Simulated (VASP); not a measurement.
**Moments of SrMn2As2 against U**

How do the moments of SrMn2As2 change with U? The starting structure is a computed structure from the Materials Project. The reference starts from antiferromagnetic moments, in one pattern that fits into this cell.

Program: VASP 6.6.1. Level of theory: Kohn-Sham DFT with plane waves and PAW; PBEsol, PBEsol+U (Mn d 1 eV), PBEsol+U (Mn d 2 eV) and PBEsol+U (Mn d 4 eV). Results are calculated unless marked as measured.

## Step 1: Starting point

It takes space group P-3m1 (No. 164, trigonal). Conventional cell: a = 4.076 Å, b = 4.076 Å, c = 7.351 Å, α = 90.00°, β = 90.00°, γ = 120.00°. Nearest to Sr lie 6 As at 3.14 Å. Nearest to As lie 4 Mn at 2.43 to 2.48 Å and 3 Sr at 3.14 Å. Nearest to Mn lie 4 As at 2.43 to 2.48 Å. Farther neighbours are not listed.

## Step 2: Run with PBEsol

PBEsol restores the gradient expansion of exchange and is tuned for the cells of solids.

INCAR

```
SYSTEM = SrMn2As2
PREC = Accurate
ENCUT = 400
EDIFF = 1E-07
NELM = 200
ISMEAR = 1
SIGMA = 0.15
LREAL = .FALSE.
ALGO = Normal
GGA = PS
NBANDS = 31
ISPIN = 2
MAGMOM = 0 0 0 4.8 -4.8
LASPH = .TRUE.
LMAXMIX = 4
LORBIT = 11
LWAVE = .FALSE.
LCHARG = .FALSE.
KPAR = 8
```

POSCAR

```
SrMn2As2
1.0
    4.0763099881      0.0000000000      0.0000000000
   -2.0381549941      3.5301880034      0.0000000000
    0.0000000000      0.0000000000      7.3514670000
Sr As Mn
1 2 2
Direct
    0.0000000000      0.0000000000      0.0000000000
    0.3333333333      0.6666666667      0.2820430000
    0.6666666667      0.3333333333      0.7179570000
    0.3333333333      0.6666666667      0.6123170000
    0.6666666667      0.3333333333      0.3876830000
```

KPOINTS

```
Automatic mesh
0
Gamma
8 8 4
0 0 0
```

PAW data sets: Sr_sv, As and Mn_pv (PBE family, release 64).

On the command line:

```sh
mpirun -np 8 vasp_std
```

The log of the run:

```text
[banner, memory and clock lines left out]
running    8 mpi-ranks, on    1 nodes
 distrk:  each k-point on    1 cores,    8 groups
 distr:  one band on    1 cores,    1 groups

 POSCAR found type information on POSCAR SrAsMn
 POSCAR found :  3 types and       5 ions
|                                                                             |
|           W    W    AA    RRRRR   N    N  II  N    N   GGGG   !!!           |
|           W    W   A  A   R    R  NN   N  II  NN   N  G    G  !!!           |
|           W    W  A    A  R    R  N N  N  II  N N  N  G       !!!           |
|           W WW W  AAAAAA  RRRRR   N  N N  II  N  N N  G  GGG   !            |
|           WW  WW  A    A  R   R   N   NN  II  N   NN  G    G                |
|           W    W  A    A  R    R  N    N  II  N    N   GGGG   !!!           |
|                                                                             |
|     For optimal performance we recommend to set                             |
|       NCORE = 2 up to number-of-cores-per-socket                            |
|     NCORE specifies how many cores store one orbital (NPAR=cpu/NCORE).      |
|     This setting can greatly improve the performance of VASP for DFT.       |
|     The default, NCORE=1 might be grossly inefficient on modern             |
|     multi-core architectures or massively parallel machines. Do your        |
|     Unfortunately you need to use the default for GW and RPA                |
|     calculations (for HF NCORE is supported but not extensively tested      |
|     yet).                                                                   |
|                                                                             |

|                                                                             |
|               ----> ADVICE to this user running VASP <----                  |
|                                                                             |
|     You enforced a specific xc type in the INCAR file but a different       |
|     [... a line on the potential file left out ...]
|     I HOPE YOU KNOW WHAT YOU ARE DOING!                                     |
|                                                                             |

 LDA part: xc-table for (Slater+PW92), standard interpolation
 POSCAR, INCAR and KPOINTS ok, starting setup
 FFT: planning ... GRIDC
 FFT: planning ... GRID_SOFT
 FFT: planning ... GRID
 WAVECAR not read
 entering main loop
       N       E                     dE             d eps       ncg     rms          rms(c)
DAV:   1     0.389613508739E+03    0.38961E+03   -0.21500E+04  4780   0.127E+03
DAV:   2    -0.917144684235E+01   -0.39878E+03   -0.38195E+03  4526   0.375E+02
DAV:   3    -0.361500159705E+02   -0.26979E+02   -0.26221E+02  5430   0.100E+02
DAV:   4    -0.371847817322E+02   -0.10348E+01   -0.10296E+01  6923   0.169E+01
DAV:   5    -0.372091249063E+02   -0.24343E-01   -0.24332E-01  5598   0.223E+00    0.301E+01
DAV:   6    -0.381027163142E+02   -0.89359E+00   -0.57351E+01  5986   0.596E+01    0.256E+01
DAV:   7    -0.341311942020E+02    0.39715E+01   -0.33477E+01  5385   0.548E+01    0.137E+01
DAV:   8    -0.340567373268E+02    0.74457E-01   -0.34173E+00  5178   0.109E+01    0.747E+00
DAV:   9    -0.339260647841E+02    0.13067E+00   -0.10481E+00  5795   0.841E+00    0.239E+00
DAV:  10    -0.339434510522E+02   -0.17386E-01   -0.16841E-01  6221   0.205E+00    0.898E-01
DAV:  11    -0.339484602499E+02   -0.50092E-02   -0.19406E-02  5212   0.102E+00    0.350E-01
DAV:  12    -0.339502476192E+02   -0.17874E-02   -0.68796E-03  5777   0.481E-01    0.157E-01
DAV:  13    -0.339503021227E+02   -0.54503E-04   -0.51814E-04  5405   0.175E-01    0.931E-02
DAV:  14    -0.339502907755E+02    0.11347E-04   -0.20840E-04  6552   0.109E-01    0.425E-02
DAV:  15    -0.339502946612E+02   -0.38857E-05   -0.69989E-05  6033   0.494E-02    0.166E-02
DAV:  16    -0.339502954623E+02   -0.80113E-06   -0.86417E-06  5534   0.244E-02    0.987E-03
DAV:  17    -0.339502955687E+02   -0.10640E-06   -0.54360E-06  6540   0.151E-02    0.304E-03
DAV:  18    -0.339502955668E+02    0.18772E-08   -0.48729E-07  4445   0.503E-03
   1 F= -.33950296E+02 E0= -.33949818E+02  d E =-.143237E-02  mag=    -0.0000
```

Run time: 21 s. Hardware: 8 MPI ranks of AMD EPYC 9R45, shared host; peak memory 2.4 GiB.

The logs omit lines about the potential files and the build; timing stands in the text.

Parts of OUTCAR (step 2):

```text
ion  position               nearest neighbor table
   1  0.000  0.000  0.000-   2 3.14   3 3.14   3 3.14   2 3.14   3 3.14   2 3.14   4 3.70   5 3.70
                             5 3.70   4 3.70   4 3.70   5 3.70
   2  0.333  0.667  0.282-   4 2.43   5 2.48   5 2.48   5 2.48   1 3.14   1 3.14   1 3.14
   3  0.667  0.333  0.718-   5 2.43   4 2.48   4 2.48   4 2.48   1 3.14   1 3.14   1 3.14
   4  0.333  0.667  0.612-   2 2.43   3 2.48   3 2.48   3 2.48   5 2.88   5 2.88   5 2.88   1 3.70
                             1 3.70   1 3.70
   5  0.667  0.333  0.388-   3 2.43   2 2.48   2 2.48   2 2.48   4 2.88   4 2.88   4 2.88   1 3.70
                             1 3.70   1 3.70

  LATTYP: Found a hexagonal cell.
 ALAT       =     4.0763099881
 C/A-ratio  =     1.8034612239

 Subroutine GETGRP returns: Found 12 space group operations
 (whereof 12 operations were pure point group operations)

The static configuration has the point symmetry D_3d.

 Found     35 irreducible k-points:

   k-points           NKPTS =     35   k-points in BZ     NKDIM =     35   number of bands    NBANDS=     31

   dimension x,y,z NGX =    28 NGY =   28 NGZ =   48
   dimension x,y,z NGXF=    56 NGYF=   56 NGZF=   96

   ENCUT  =  400.0 eV  29.40 Ry    5.42 a.u.   6.65  6.65 11.99*2*pi/ulx,y,z

   NELECT =      46.0000    total number of electrons

 k-points in reciprocal lattice and weights: Automatic mesh
   0.00000000  0.00000000  0.00000000       0.004
   0.12500000  0.00000000  0.00000000       0.023
   0.25000000  0.00000000  0.00000000       0.023
   0.37500000  0.00000000  0.00000000       0.023
   0.50000000  0.00000000  0.00000000       0.012
   0.12500000  0.12500000  0.00000000       0.023
   0.25000000  0.12500000  0.00000000       0.047
   0.37500000  0.12500000  0.00000000       0.047
   0.25000000  0.25000000  0.00000000       0.023
[...]
0.25000000  0.25000000  0.50000000       0.023
   0.37500000  0.25000000  0.50000000       0.023

 average (electrostatic) potential at core
       1 -35.9973       2 -48.9852       3 -48.9852       4 -69.5791       5 -69.5791

 E-fermi :   5.0798

 spin component 1
 k-point     1 :       0.0000    0.0000    0.0000
  band No.  band energies     occupation
    ...
     17       2.0122      1.00000
     18       2.0122      1.00000
     19       3.2146      1.00000
     20       3.2146      1.00000
     21       4.4258      1.00000
     22       5.3380     -0.01764
     23       5.3380     -0.01764
     24       6.1915     -0.00000
     25       6.1915     -0.00000
     26       6.2456     -0.00000
    ...

 k-point     2 :       0.1250    0.0000    0.0000
  band No.  band energies     occupation
    ...
     18       2.0250      1.00000
     19       3.0216      1.00000
     20       3.1994      1.00000
     21       4.3709      1.00000
     22       4.8260      1.01888
     23       5.1256      0.25484
     24       5.5936     -0.00001
     25       6.1741     -0.00000
     26       6.5786     -0.00000
     27       6.9438     -0.00000
    ...

 k-point     3 :       0.2500    0.0000    0.0000
  band No.  band energies     occupation
    ...
     19       2.7476      1.00000
     20       3.1652      1.00000
     21       3.8284      1.00000
     22       4.2638      1.00000
     23       4.6164      1.00006
     24       5.1466      0.16166
     25       6.1490     -0.00000
     26       6.2598     -0.00000
     27       6.8440     -0.00000
     28       7.1645     -0.00000
    ...

 k-point     4 :       0.3750    0.0000    0.0000
  band No.  band energies     occupation
    ...
     20       3.1344      1.00000
     21       3.2310      1.00000
     22       3.8948      1.00000
     23       4.1103      1.00000
     24       4.9462      1.00976
     25       5.9714     -0.00000
     26       6.0715     -0.00000
     27       6.1816     -0.00000
     28       6.9098     -0.00000
     29       7.9328     -0.00000
    ...

 k-point     5 :       0.5000    0.0000    0.0000
  band No.  band energies     occupation
    ...
     20       2.9509      1.00000
     21       3.1232      1.00000
     22       3.6671      1.00000
     23       3.8856      1.00000
     24       4.9253      1.02797
     25       5.8243     -0.00000
     26       5.9708     -0.00000
     27       6.0154     -0.00000
     28       6.8416     -0.00000
     29       7.9347     -0.00000
    ...

 k-point     6 :       0.1250    0.1250    0.0000
  band No.  band energies     occupation
    ...
     19       2.8314      1.00000
     20       3.1187      1.00000
     21       4.1623      1.00000
     22       4.2058      1.00000
     23       4.7181      1.00170
     24       5.3060     -0.02729
     25       6.1188     -0.00000
     26       6.4316     -0.00000
     27       6.8840     -0.00000
     28       7.1556     -0.00000
    ...

  Total        0.5819339      0.5819339     -2.2360768     -0.0000000      0.0000000     -0.0000000
  in kB        8.8134347      8.8134347    -33.8655592     -0.0000000      0.0000000     -0.0000000
  external PRESSURE =      -5.4128966 kB  Pullay stress =       0.0000000 kB

  energy-cutoff  :      400.00
  volume of cell :      105.79
      direct lattice vectors                 reciprocal lattice vectors
     4.076309988  0.000000000  0.000000000     0.245319910  0.141635516  0.000000000
    -2.038154994  3.530188003  0.000000000     0.000000000  0.283271032  0.000000000
     0.000000000  0.000000000  7.351467000     0.000000000  0.000000000  0.136027272

 POSITION                                       TOTAL-FORCE (eV/Angst)
 -----------------------------------------------------------------------------------
      0.00000      0.00000      0.00000        -0.000000      0.000000      0.000000
     -0.00000      2.35346      2.07343        -0.000000      0.000000      0.001512
      2.03815      1.17673      5.27804        -0.000000     -0.000000     -0.001512
     -0.00000      2.35346      4.50143         0.000000     -0.000000     -0.341039
      2.03815      1.17673      2.85004         0.000000      0.000000      0.341039
 -----------------------------------------------------------------------------------
    total drift:                               -0.000000      0.000000      0.000000

  FREE ENERGIE OF THE ION-ELECTRON SYSTEM (eV)
  ---------------------------------------------------
  free  energy   TOTEN  =       -33.9502955668 eV

  energy  without entropy=      -33.9488631977  energy(sigma->0) =      -33.94981811

 total charge
# of ion       s       p       d       tot
------------------------------------------
    1        2.014   5.744   0.247   8.005
    2        1.203   1.641   0.041   2.884
    3        1.203   1.641   0.041   2.884
    4        0.296   6.264   5.032  11.592
    5        0.296   6.264   5.032  11.592
--------------------------------------------------
tot          5.012  21.554  10.392  36.958

 magnetization (x)
# of ion       s       p       d       tot
------------------------------------------
    1        0.000   0.000   0.000   0.000
    2        0.000   0.028  -0.010   0.018
    3       -0.000  -0.028   0.010  -0.018
    4        0.040   0.053   3.325   3.419
    5       -0.040  -0.053  -3.325  -3.419
--------------------------------------------------
tot          0.000   0.000  -0.000  -0.000

[... 1 further part left out ...]
```

The run shows no gap at this level; if that holds and bands cross the Fermi level widely, this k-mesh is coarse for it. The PAW data sets were made with PBE, which is usual practice but a small mismatch for other functionals.

PBEsol: the moments inside the Mn spheres have a mean size of 3.42 μB, and the cell carries 0.00 μB, with no gap.

## Step 3: Run with PBEsol+U (Mn d 1 eV)

The U is chosen by hand, not computed for this crystal, and pushes the named shell towards whole occupations. Against step 2 the input has LDAU = .TRUE., LDAUTYPE = 2, LDAUL = -1 -1 2, LDAUU = 0 0 1, LDAUJ = 0 0 0 and LDAUPRINT = 1.

INCAR, as its differences from that of step 2:

```diff
@@ -13,2 +13,8 @@
 MAGMOM = 0 0 0 4.8 -4.8
+LDAU = .TRUE.
+LDAUTYPE = 2
+LDAUL = -1 -1 2
+LDAUU = 0 0 1
+LDAUJ = 0 0 0
+LDAUPRINT = 1
 LASPH = .TRUE.
```

POSCAR is that of step 2.

KPOINTS is that of step 2.

On the command line:

```sh
mpirun -np 8 vasp_std
```

The log of the run:

```text
[banner, memory and clock lines left out]
running    8 mpi-ranks, on    1 nodes
[...]
[... a notice as in an earlier step ...]

 [... a notice as in an earlier step ...]

 LDA part: xc-table for (Slater+PW92), standard interpolation
 POSCAR, INCAR and KPOINTS ok, starting setup
[...]
entering main loop
       N       E                     dE             d eps       ncg     rms          rms(c)
DAV:   1     0.391515349042E+03    0.39152E+03   -0.21506E+04  4780   0.127E+03
DAV:   2    -0.758175963414E+01   -0.39910E+03   -0.38236E+03  4526   0.375E+02
DAV:   3    -0.345580924878E+02   -0.26976E+02   -0.26244E+02  5453   0.101E+02
DAV:   4    -0.355759358934E+02   -0.10178E+01   -0.10129E+01  6883   0.168E+01
[...]
DAV:  16    -0.326881956826E+02   -0.48952E-06   -0.40813E-06  5181   0.163E-02    0.741E-03
DAV:  17    -0.326881952533E+02    0.42934E-06   -0.19814E-06  6728   0.896E-03    0.254E-03
DAV:  18    -0.326881953496E+02   -0.96283E-07   -0.24936E-07  4363   0.410E-03
   1 F= -.32688195E+02 E0= -.32688165E+02  d E =-.914710E-04  mag=     0.0000
```

Wall time 19 s (8 MPI ranks); peak memory 2.4 GiB.

From OUTCAR (step 3):

```text
  Total        2.6742451      2.6742451     -0.2058341     -0.0000000      0.0000000     -0.0000000
  in kB       40.5016525     40.5016525     -3.1173738     -0.0000000      0.0000000     -0.0000000
  external PRESSURE =      25.9619770 kB  Pullay stress =       0.0000000 kB

 POSITION                                       TOTAL-FORCE (eV/Angst)
 -----------------------------------------------------------------------------------
      0.00000      0.00000      0.00000         0.000000      0.000000      0.000000
     -0.00000      2.35346      2.07343         0.000000      0.000000     -0.508492
      2.03815      1.17673      5.27804        -0.000000     -0.000000      0.508492
     -0.00000      2.35346      4.50143         0.000000     -0.000000     -0.125396
      2.03815      1.17673      2.85004        -0.000000      0.000000      0.125396
 -----------------------------------------------------------------------------------
    total drift:                               -0.000000      0.000000      0.000000

  FREE ENERGIE OF THE ION-ELECTRON SYSTEM (eV)
  ---------------------------------------------------
  free  energy   TOTEN  =       -32.6881953496 eV

  energy  without entropy=      -32.6881038785  energy(sigma->0) =      -32.68816486

 magnetization (x)
# of ion       s       p       d       tot
------------------------------------------
    1        0.000   0.000   0.000   0.000
    2       -0.000   0.023  -0.010   0.013
    3        0.000  -0.023   0.010  -0.013
    4        0.044   0.060   3.641   3.746
    5       -0.044  -0.060  -3.641  -3.746
--------------------------------------------------
tot          0.000   0.000  -0.000  -0.000

[... 2 parts as in an earlier step ...]

[... 1 further part left out ...]
[key lines of the parts left out:]
E-fermi :   5.2119
```

PBEsol+U (Mn d 1 eV): the moments inside the Mn spheres have a mean size of 3.75 μB, and the cell carries 0.00 μB, with no gap.

## Step 4: Run with PBEsol+U (Mn d 2 eV)

Against step 2 the input has LDAU = .TRUE., LDAUTYPE = 2, LDAUL = -1 -1 2, LDAUU = 0 0 2, LDAUJ = 0 0 0 and LDAUPRINT = 1.

INCAR, as its differences from that of step 3:

```diff
@@ -16,3 +16,3 @@
 LDAUL = -1 -1 2
-LDAUU = 0 0 1
+LDAUU = 0 0 2
 LDAUJ = 0 0 0
```

POSCAR is that of step 3.

KPOINTS is that of step 3.

On the command line:

```sh
mpirun -np 8 vasp_std
```

The log of the run:

```text
[... set-up lines as in an earlier step ...]
 entering main loop
       N       E                     dE             d eps       ncg     rms          rms(c)
DAV:   1     0.393376379237E+03    0.39338E+03   -0.21514E+04  4780   0.127E+03
DAV:   2    -0.592440738431E+01   -0.39930E+03   -0.38279E+03  4519   0.375E+02
DAV:   3    -0.329946021820E+02   -0.27070E+02   -0.26291E+02  5476   0.101E+02
DAV:   4    -0.340180724547E+02   -0.10235E+01   -0.10183E+01  6839   0.168E+01
[...]
DAV:  16    -0.316137627981E+02   -0.37746E-06   -0.31732E-06  4991   0.138E-02    0.537E-03
DAV:  17    -0.316137624297E+02    0.36836E-06   -0.78253E-07  6331   0.676E-03    0.192E-03
DAV:  18    -0.316137624896E+02   -0.59811E-07   -0.13439E-07  2926   0.379E-03
   1 F= -.31613762E+02 E0= -.31614636E+02  d E =0.262038E-02  mag=     0.0000
```

Elapsed: 18 s, on 8 MPI ranks; peak memory 2.5 GiB; 2.4 min of CPU time.

(Part 1 of 2 ends here.)

[Lines on the potential files, build, host, timing and source positions are cut from VASP's logs without a mark.]

[Logs are printed without paths, hosts, clocks, repeated set-up lines and the standing remarks that a program may print on its own settings, such as how far it seeks lower states.]

[Hosts, paths, dates, database ids (printed as entryN), source tags and the programs' standing remarks are cut or masked in the printed files.]
